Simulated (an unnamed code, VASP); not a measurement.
## Si7GeO16 (amorphous 88SiO2-12GeO2 (mol %)): VASP beside the unnamed code

Wanted: the spread between two codes on one cell, functional and k mesh. Of the first pair: The structure shown is the start of the unnamed-code relaxation below; VASP solves that cell, so the two are compared at the walk's first step.

Method: plane waves, with VASP 6.6.1 beside it; PBE, in the unnamed code.

### Step 1. The starting structure

The cell holds 96 atoms: 28 Si, 4 Ge and 64 O. Cell: a = 11.345 Å, b = 11.345 Å, c = 11.345 Å, α = 90.0°, β = 90.0°, γ = 90.0°. As first built, before any earlier steps moved the atoms or strained the cell (in the runner's words): 96 atoms (28 Si, 4 Ge, 64 O) placed at random at 2.39 g/cm^3, melted at 5000 K for 10 ps at fixed volume with the Morse and Coulomb pair potential with partial charges (Pedone, Malavasi, Menziani, Cormack and Segre, J. Phys. Chem. B 110, 11780 (2006)). Quenched from 5000 K to 300 K at 50 K/ps and fixed volume, held 5 ps, then minimised at fixed cell.

### Step 2. The unnamed code: relaxation, PBE

The unnamed code runs on its default PAW (the set named soft_2) files.

The two programs are compared at the cell with which this relaxation starts, whose forces are those of its first step.

input.yaml reads:

```yaml
crystal:
  lattice:
    - [11.3449, 0.0, 0.0]
    - [0.0, 11.3449, 0.0]
    - [0.0, 0.0, 11.3449]
  atoms:
    - { symbol: Si, position: [0.64681, 0.22124, 0.09313] }
    - { symbol: Si, position: [0.12023, 0.0545, 0.76825] }
    - { symbol: Si, position: [0.71428, 0.23949, 0.53621] }
    - { symbol: Si, position: [0.23611, 0.92539, 0.21886] }
    - { symbol: Si, position: [0.75577, 0.09651, 0.31482] }
    - { symbol: Si, position: [0.35074, 0.13163, 0.36829] }
    - { symbol: Si, position: [0.31509, 0.73403, 0.75152] }
    - { symbol: Si, position: [0.62826, 0.54243, 0.7867] }
    - { symbol: Si, position: [0.92111, 0.78104, 0.98633] }
    - { symbol: Si, position: [0.05424, 0.19232, 0.98714] }
    - { symbol: Si, position: [0.31106, 0.92905, 0.94445] }
    - { symbol: Si, position: [0.49475, 0.35798, 0.40258] }
    - { symbol: Si, position: [0.15036, 0.21915, 0.5412] }
    - { symbol: Si, position: [0.40314, 0.74359, 0.3583] }
    - { symbol: Si, position: [0.92531, 0.86213, 0.7169] }
    - { symbol: Si, position: [0.8374, 0.46199, 0.65618] }
    - { symbol: Si, position: [0.48152, 0.32913, 0.90513] }
    - { symbol: Si, position: [0.05084, 0.60793, 0.34027] }
    - { symbol: Si, position: [0.05805, 0.57632, 0.07748] }
    - { symbol: Si, position: [0.88822, 0.35871, 0.09609] }
    - { symbol: Si, position: [0.11628, 0.43952, 0.6882] }
    - { symbol: Si, position: [0.80019, 0.56626, 0.40788] }
    - { symbol: Si, position: [0.97977, 0.99093, 0.16903] }
    - { symbol: Si, position: [0.57247, 0.56731, 0.2517] }
    - { symbol: Si, position: [0.58144, 0.98249, 0.95764] }
    - { symbol: Si, position: [0.449, 0.57333, 0.58219] }
    - { symbol: Si, position: [0.22031, 0.3922, 0.94763] }
    - { symbol: Si, position: [0.55455, 0.95314, 0.44111] }
    - { symbol: Ge, position: [0.65214, 0.70626, 0.01391] }
    - { symbol: Ge, position: [0.11302, 0.7091, 0.58719] }
[... 60 atom lines left out ...]
    - { symbol: O, position: [0.57408, 0.56668, 0.65206] }
    - { symbol: O, position: [0.80209, 0.71675, 0.02094] }
    - { symbol: O, position: [0.29687, 0.81922, 0.29698] }
    - { symbol: O, position: [0.81997, 0.55723, 0.54831] }
    - { symbol: O, position: [0.61443, 0.65127, 0.87621] }
    - { symbol: O, position: [0.69038, 0.12866, 0.6197] }
kpoints:
  mp_grid: { grid: [1, 1, 1] }
hamiltonian:
  xc: pbe
scf:
  occupations: { method: fermi_dirac, width: 0.025 }
output:
  forces: true
relax:
  f_tol: 0.04
  max_steps: 250
  cell: {}
```

The run is started by

```
$ dft run input.yaml --threads 4 --pin off --max-ram 8192MiB --backend cpu --events-out ev --progress --plain --runs-dir out
```

Numbers of over 12 decimals in the logs are rounded to 6 here.

The log of the run:

```text
Engine: dft, x86_64-unknown-linux-gnu
Pseudopotentials: kind: paw
Pseudopotential: Si, paw, valence charge 4, recommended cutoff 420 eV (normal), Si.paw
Pseudopotential: Ge, paw, valence charge 14, recommended cutoff 420 eV (normal), Ge.paw
Pseudopotential: O, paw, valence charge 6, recommended cutoff 420 eV (normal), O.paw
Functional definition: PBE
  parameter kappa = 0.804
  parameter beta = 0.066725
  exchange = pbe_x(kappa = kappa, mu = beta*pi^2/3)
  correlation = pbe_c(beta = beta)
Crystal: 96 atoms, lattice volume = 1460.165 Å³
Basis set: ecut = 420 eV, 28425 PW (Γ), exchange–correlation on 160×160×160 points (8 copies of the dense FFT grid, shifted against one another)
Bands: 372, of which v1, the nominal top of the filled ones, is band 276 counted from 1 (275 counted from 0)
Symmetry: 1 space group operations
Space group: P1 (ITA 1), of the structure as read, at distance tolerance 1.1e-4 Å
k-points: 1
Non-local potential: Si, projectors of the file, l = 0: 2, l = 1: 2, l = 2: 2
Non-local potential: Ge, projectors of the file, l = 0: 2, l = 1: 2, l = 2: 3, l = 3: 1
Non-local potential: O, projectors of the file, l = 0: 2, l = 1: 2, l = 2: 1
PAW form: soft (Blöchl's): semilocal exchange-correlation on the pseudo side does not see the compensation charge
PAW one-centre angular grid: Si, 110 points (default); XC on 64 Gauss nodes
PAW one-centre angular grid: Ge, 590 points (default); XC on 64 Gauss nodes
PAW one-centre angular grid: O, 110 points (default); XC on 64 Gauss nodes
Initial density: superposition of atomic densities (neutral atoms: chi_scale 0, normalization atom), corrected by the library's trained network
Initial wavefunctions: pseudopotential atomic-orbital guess
Functional: x = pbe(κ = 0.804, μ = 0.219515), c = pbe(β = 0.066725)
SCF iter   1: F=—  HF=-71377.182196 eV  |F-HF|=—  |Δ(HF+E_count)|=         —  Δρ=3.69e-3  dr2=4.37e-1  ethr=1.77e-3  ⟨swp⟩=7.0  Hψ=1667  notcnv=0  defer=87
preconditioner: auto → Resta (q_TF=auto, 2.320 Å⁻¹)  ε∞=2.8  [insulator: Δε(μ)=1.972 eV  Ē_g=17.218 eV  σ=0.025 eV  W_gap=1.00  n_scr=304 (ndim 8)  ℏωp=22.8 eV  f_vac=0.255  D(μ)=0.00/eV (n_scr^D=0)  ε∞_Penn≈2.8]
SCF iter   2: F=—  HF=-71377.074008 eV  |F-HF|=—  |Δ(HF+E_count)|=   1.08e-1  Δρ=2.17e-3  dr2=1.09e-1  ethr=7.91e-5  ⟨swp⟩=3.0  Hψ=631  notcnv=0  defer=89
SCF iter   3: F=—  HF=-71377.047621 eV  |F-HF|=—  |Δ(HF+E_count)|=   2.64e-2  Δρ=8.54e-4  dr2=3.80e-2  ethr=1.97e-5  ⟨swp⟩=2.0  Hψ=627  notcnv=0  defer=89
SCF iter   4: F=—  HF=-71377.034789 eV  |F-HF|=—  |Δ(HF+E_count)|=   1.28e-2  Δρ=4.49e-4  dr2=3.41e-3  ethr=6.88e-6  ⟨swp⟩=3.0  Hψ=487  notcnv=0  defer=89
SCF iter   5: F=—  HF=-71377.034513 eV  |F-HF|=—  |Δ(HF+E_count)|=   2.76e-4  Δρ=2.49e-4  dr2=7.96e-4  ethr=6.17e-7  ⟨swp⟩=2.0  Hψ=625  notcnv=0  defer=89
SCF iter   6: F=—  HF=-71377.034467 eV  |F-HF|=—  |Δ(HF+E_count)|=   4.59e-5  Δρ=5.04e-5  dr2=3.63e-5  ethr=1.44e-7  ⟨swp⟩=2.0  Hψ=501  notcnv=0  defer=89
SCF iter   7: F=—  HF=-71377.031493 eV  |F-HF|=—  |Δ(HF+E_count)|=   2.97e-3  Δρ=3.04e-5  dr2=1.05e-5  ethr=6.57e-9  ⟨swp⟩=2.0  Hψ=559  notcnv=0  defer=89
SCF iter   8: F=—  HF=-71377.031492 eV  |F-HF|=—  |Δ(HF+E_count)|=   6.85e-7  Δρ=8.08e-6  dr2=8.82e-7  ethr=1.91e-9  ⟨swp⟩=2.0  Hψ=559  notcnv=0  defer=89
SCF iter   9: F=—  HF=-71377.031492 eV  |F-HF|=—  |Δ(HF+E_count)|=   4.83e-7  Δρ=3.30e-6  dr2=1.37e-7  ethr=1.60e-10  ⟨swp⟩=2.0  Hψ=559  notcnv=0  defer=89
SCF iter  10: F=-71377.031492 eV  HF=-71377.031492 eV  |F-HF|=6.42e-9  |Δ(HF+E_count)|=   1.32e-9  Δρ=1.42e-6  dr2=2.70e-8  ethr=1.81e-11  ⟨swp⟩=4.0  Hψ=1123  notcnv=0
SCF 1 converged in 10 iterations: F = -71377.031492 eV  dr2 = 2.70e-8
  greatest PAW one-centre occupation: 0.999 electrons in one spin orbital (limit 2), on the Ge atom at site 29 (counted from 0), in its partial waves of l = 2
relax step   1: F+E_penalty+E_count = -71377.03149244 eV  Δ(F+E_penalty+E_count) = +0.000e0 eV  max|allowed force component| = 3.349e0 eV/Å  Δτ_max = 0.0000 Å  P = +3.547 GPa  Ω = 1460.165 Å³  (10 SCF iters, dr2 threshold 1.00e-7 eV, accepted)
Crystal: 96 atoms, lattice volume = 1473.971 Å³
Basis set: ecut = 420 eV, 28781 PW (Γ), exchange–correlation on 160×160×160 points (8 copies of the dense FFT grid, shifted against one another)
Initial density: handed on by an earlier stage of this run
Initial wavefunctions: those handed on with the density
iter 1 solved again at ethr=1.50e-4 eV; its pass at ethr=3.10e-3 eV (dr2=8.29e-1 eV) is discarded
SCF iter   1: F=—  HF=-71379.594502 eV  |F-HF|=—  |Δ(HF+E_count)|=         —  Δρ=1.05e-2  dr2=8.37e-1  ethr=1.50e-4  ⟨swp⟩=6.0  Hψ=1893  notcnv=0
preconditioner: auto → Resta (q_TF=auto, 2.316 Å⁻¹)  ε∞=2.9  [insulator: Δε(μ)=0.744 eV  Ē_g=15.930 eV  σ=0.025 eV  W_gap=1.00  n_scr=306 (ndim 8)  ℏωp=21.9 eV  f_vac=0.260  D(μ)=0.00/eV (n_scr^D=0)  ε∞_Penn≈2.9]
[...]
atom  92  O     -0.00040842     0.00123216     0.00036196
  atom  93  O     -0.00270876     0.00226632    -0.00259969
  atom  94  O     -0.00178632    -0.00223840    -0.00123124
  atom  95  O      0.00093994    -0.00066870     0.00146720
  atom  96  O     -0.00011237     0.00310074     0.00068533
  max |Σ_I F_I| component: 3.95e-5 eV/Å
--- Stress (GPa, compression-positive) ---
        0.006620       0.010584      -0.014492
        0.010585      -0.021337      -0.000709
       -0.014494      -0.000710      -0.021163
  P = ⅓ Tr σ = -0.0120 GPa (-0.120 kbar)
--- Relaxed structure (25 steps of the walk, 24 accepted, 2 SCFs on fresh bases) ---
  F+E_penalty+E_count = -71383.34932491 eV   max|allowed force component| = 2.032e-2 eV/Å   (the final SCF, on the basis selected at the relaxed cell)
  cell:  # Å, volume = 1401.8233 Å³
    - [11.597378, 0.151885, -0.294329]
    - [0.151885, 11.058311, -0.024599]
    - [-0.294329, -0.024599, 10.940091]
  atoms:
    - { symbol: Si, position: [0.654610, 0.217130, 0.080682] }
    - { symbol: Si, position: [0.131000, 0.056668, 0.755375] }
    - { symbol: Si, position: [0.719293, 0.239854, 0.542445] }
    - { symbol: Si, position: [0.240105, 0.931680, 0.216304] }
    - { symbol: Si, position: [0.764298, 0.093178, 0.318472] }
    - { symbol: Si, position: [0.355316, 0.147883, 0.367547] }
    - { symbol: Si, position: [0.277711, 0.693849, 0.744115] }
    - { symbol: Si, position: [0.610732, 0.530492, 0.788272] }
    - { symbol: Si, position: [0.923803, 0.776121, 0.978448] }
    - { symbol: Si, position: [0.058981, 0.185471, 0.985284] }
    - { symbol: Si, position: [0.310781, 0.903767, 0.932552] }
    - { symbol: Si, position: [0.502449, 0.366786, 0.390079] }
    - { symbol: Si, position: [0.156101, 0.244971, 0.543089] }
    - { symbol: Si, position: [0.416490, 0.752918, 0.344863] }
    - { symbol: Si, position: [0.934366, 0.883799, 0.710719] }
    - { symbol: Si, position: [0.829198, 0.466559, 0.671207] }
    - { symbol: Si, position: [0.463279, 0.322355, 0.918160] }
    - { symbol: Si, position: [0.036457, 0.605188, 0.346814] }
    - { symbol: Si, position: [0.044318, 0.566063, 0.086698] }
    - { symbol: Si, position: [0.891278, 0.347034, 0.090175] }
    - { symbol: Si, position: [0.108011, 0.455664, 0.716731] }
    - { symbol: Si, position: [0.799388, 0.565561, 0.417402] }
    - { symbol: Si, position: [0.981232, 0.981625, 0.173174] }
    - { symbol: Si, position: [0.584051, 0.577104, 0.246771] }
    - { symbol: Si, position: [0.580381, 0.967840, 0.951328] }
    - { symbol: Si, position: [0.448268, 0.576089, 0.569103] }
    - { symbol: Si, position: [0.219076, 0.379316, 0.978773] }
    - { symbol: Si, position: [0.557342, 0.963001, 0.432490] }
    - { symbol: Ge, position: [0.660083, 0.704632, 0.00189658] }
    - { symbol: Ge, position: [0.099608, 0.725141, 0.592241] }
    - { symbol: Ge, position: [0.672745, 0.990568, 0.676838] }
    - { symbol: Ge, position: [0.958473, 0.343468, 0.364963] }
    - { symbol: O, position: [0.419352, 0.267871, 0.321583] }
    - { symbol: O, position: [0.044266, 0.964430, 0.680793] }
    - { symbol: O, position: [0.428435, 0.458249, 0.479749] }
    - { symbol: O, position: [0.935680, 0.855480, 0.855287] }
    - { symbol: O, position: [0.605852, 0.305757, 0.477110] }
    - { symbol: O, position: [0.924100, 0.490893, 0.102053] }
    - { symbol: O, position: [0.150101, 0.605922, 0.717210] }
    - { symbol: O, position: [0.903975, 0.647748, 0.371012] }
    - { symbol: O, position: [0.185280, 0.242421, 1.022206] }
    - { symbol: O, position: [0.060422, 0.460619, 0.365203] }
    - { symbol: O, position: [0.685169, 0.174621, 0.222046] }
    - { symbol: O, position: [0.427881, 0.211107, 0.839099] }
    - { symbol: O, position: [0.019442, 0.084397, 0.079405] }
    - { symbol: O, position: [0.800967, 0.179384, 0.437035] }
    - { symbol: O, position: [0.254776, 0.205038, 0.450705] }
    - { symbol: O, position: [0.965023, 0.296400, 0.978250] }
    - { symbol: O, position: [0.939138, 0.279397, 0.218497] }
    - { symbol: O, position: [0.824073, 0.423548, 0.377833] }
    - { symbol: O, position: [0.751134, 0.498149, 0.786568] }
    - { symbol: O, position: [0.879728, 0.028003, 0.263361] }
    - { symbol: O, position: [0.051499, 0.129833, 0.848661] }
    - { symbol: O, position: [0.677738, 0.619153, 0.357061] }
    - { symbol: O, position: [0.299454, 0.059939, 0.259534] }
    - { symbol: O, position: [0.678847, -0.0033384, 0.375249] }
[...]
- { symbol: O, position: [0.557787, 0.437670, 0.277889] }
    - { symbol: O, position: [0.959811, 0.758790, 0.629589] }
    - { symbol: O, position: [0.573138, 0.560039, 0.642603] }
    - { symbol: O, position: [0.807028, 0.700860, -0.024890] }
    - { symbol: O, position: [0.293779, 0.816276, 0.296963] }
    - { symbol: O, position: [0.801869, 0.568980, 0.565774] }
    - { symbol: O, position: [0.590270, 0.657620, 0.864345] }
    - { symbol: O, position: [0.673225, 0.144498, 0.641187] }
```

Run time: 4.1 min. Hardware: 4 threads of AMD EPYC 9B14 (Zen 4), shared host; peak memory 2 GiB.

### Step 3. VASP: single point, PBE, start cell, pair 1

The same cell, functional, mesh and smearing now go to VASP, with its own data sets.

Lines of VASP's logs that name or quote its potential files are left out.

INCAR reads:

```
SYSTEM = Si7GeO16
PREC = Accurate
ENCUT = 520
EDIFF = 1E-06
NELM = 120
ISMEAR = -1
SIGMA = 0.025
LREAL = Auto
ALGO = Normal
GGA = PE
NBANDS = 344
LORBIT = 11
LWAVE = .FALSE.
LCHARG = .FALSE.
ISIF = 2
LASPH = .TRUE.
GGA_COMPAT = .FALSE.
EFERMI = MIDGAP
NCORE = 2
```

POSCAR reads:

```
Si7GeO16
1.0
   11.3449000000      0.0000000000      0.0000000000
    0.0000000000     11.3449000000      0.0000000000
    0.0000000000      0.0000000000     11.3449000000
Si Ge O
28 4 64
Direct
    0.6468104611      0.2212359739      0.0931343599
    0.1202302356      0.0545002600      0.7682482878
    0.7142768998      0.2394908726      0.5362056960
    0.2361060917      0.9253937893      0.2188560499
    0.7557669085      0.0965103262      0.3148198750
    0.3507390986      0.1316274273      0.3682888346
    0.3150931255      0.7340302691      0.7515183034
    0.6282558683      0.5424287565      0.7866971062
    0.9211099260      0.7810381757      0.9863286587
    0.0542358240      0.1923243043      0.9871395958
    0.3110560692      0.9290518206      0.9444508105
    0.4947509454      0.3579758305      0.4025773696
    0.1503583108      0.2191469295      0.5412035364
    0.4031414997      0.7435940378      0.3583019683
    0.9253056439      0.8621318830      0.7169036307
    0.8373983023      0.4619873247      0.6561803101
    0.4815203307      0.3291258627      0.9051291770
    0.0508422287      0.6079295542      0.3402674329
    0.0580525170      0.5763206375      0.0774797486
    0.8882229019      0.3587074368      0.0960872286
    0.1162813246      0.4395190791      0.6882035099
    0.8001921568      0.5662632549      0.4078837187
    0.9797706458      0.9909298451      0.1690274925
    0.5724686864      0.5673121843      0.2516990013
    0.5814418814      0.9824943367      0.9576373525
    0.4490035170      0.5733325106      0.5821911167
    0.2203104479      0.3922026638      0.9476328571
    0.5545487400      0.9531419404      0.4411056951
    0.6521432538      0.7062556744      0.0139093337
    0.1130199473      0.7091027686      0.5871889572
[... 60 atom lines left out ...]
    0.5740817460      0.5666775379      0.6520639230
    0.8020872815      0.7167537836      0.0209433314
    0.2968734850      0.8192227344      0.2969792594
    0.8199719698      0.5572283581      0.5483080503
    0.6144258654      0.6512706150      0.8762086929
    0.6903806997      0.1286569295      0.6196969563
```

KPOINTS reads:

```
Automatic mesh
0
Gamma
1 1 1
0 0 0
```

Potentials, in the order of the species: Si, Ge_d and O (PBE family, release 64).

The run is started by

```
$ mpirun -np 8 vasp_gam
```

The log of the run:

```text
[banner, memory and clock lines left out]
running    8 mpi-ranks, on    1 nodes
[...]
LDA part: xc-table for (Slater+PW92), standard interpolation
 POSCAR, INCAR and KPOINTS ok, starting setup
[...]
entering main loop
       N       E                     dE             d eps       ncg     rms          rms(c)
DAV:   1     0.102409144747E+05    0.10241E+05   -0.25406E+05   992   0.216E+03
DAV:   2     0.102383982696E+04   -0.92171E+04   -0.85012E+04   880   0.725E+02
DAV:   3    -0.678542631053E+03   -0.17024E+04   -0.16603E+04   752   0.249E+02
DAV:   4    -0.829770496414E+03   -0.15123E+03   -0.14946E+03   808   0.895E+01
[...]
DAV:  18    -0.725310671639E+03    0.80711E-05   -0.16178E-05   784   0.122E-02    0.678E-03
DAV:  19    -0.725310670405E+03    0.12333E-05   -0.38479E-06   712   0.641E-03    0.341E-03
DAV:  20    -0.725310669944E+03    0.46126E-06   -0.21473E-06   528   0.467E-03
   1 F= -.72531067E+03 E0= -.72531067E+03  d E =-.823426E-06
```

Parts of OUTCAR (step 3):

```text
  FREE ENERGIE OF THE ION-ELECTRON SYSTEM (eV)
  ---------------------------------------------------
  free  energy   TOTEN  =      -725.3106699440 eV

  energy  without entropy=     -725.3106691206  energy(sigma->0) =     -725.31066953
```

The run ends at a pressure of 3.56 GPa, with forces up to 4.6 eV/Å.

(Part 1 of 2 ends here.)

[Lines on the potential files, build, host, timing and source positions are cut from VASP's logs without a mark.]

[Logs are printed without paths, hosts, clocks, repeated set-up lines and the standing remarks that a program may print on its own settings, such as how far it seeks lower states.]

[Hosts, paths, dates, database ids (printed as entryN), source tags and the programs' standing remarks are cut or masked in the printed files.]

[VASP runs that did not converge can be left out without a line of their own.]
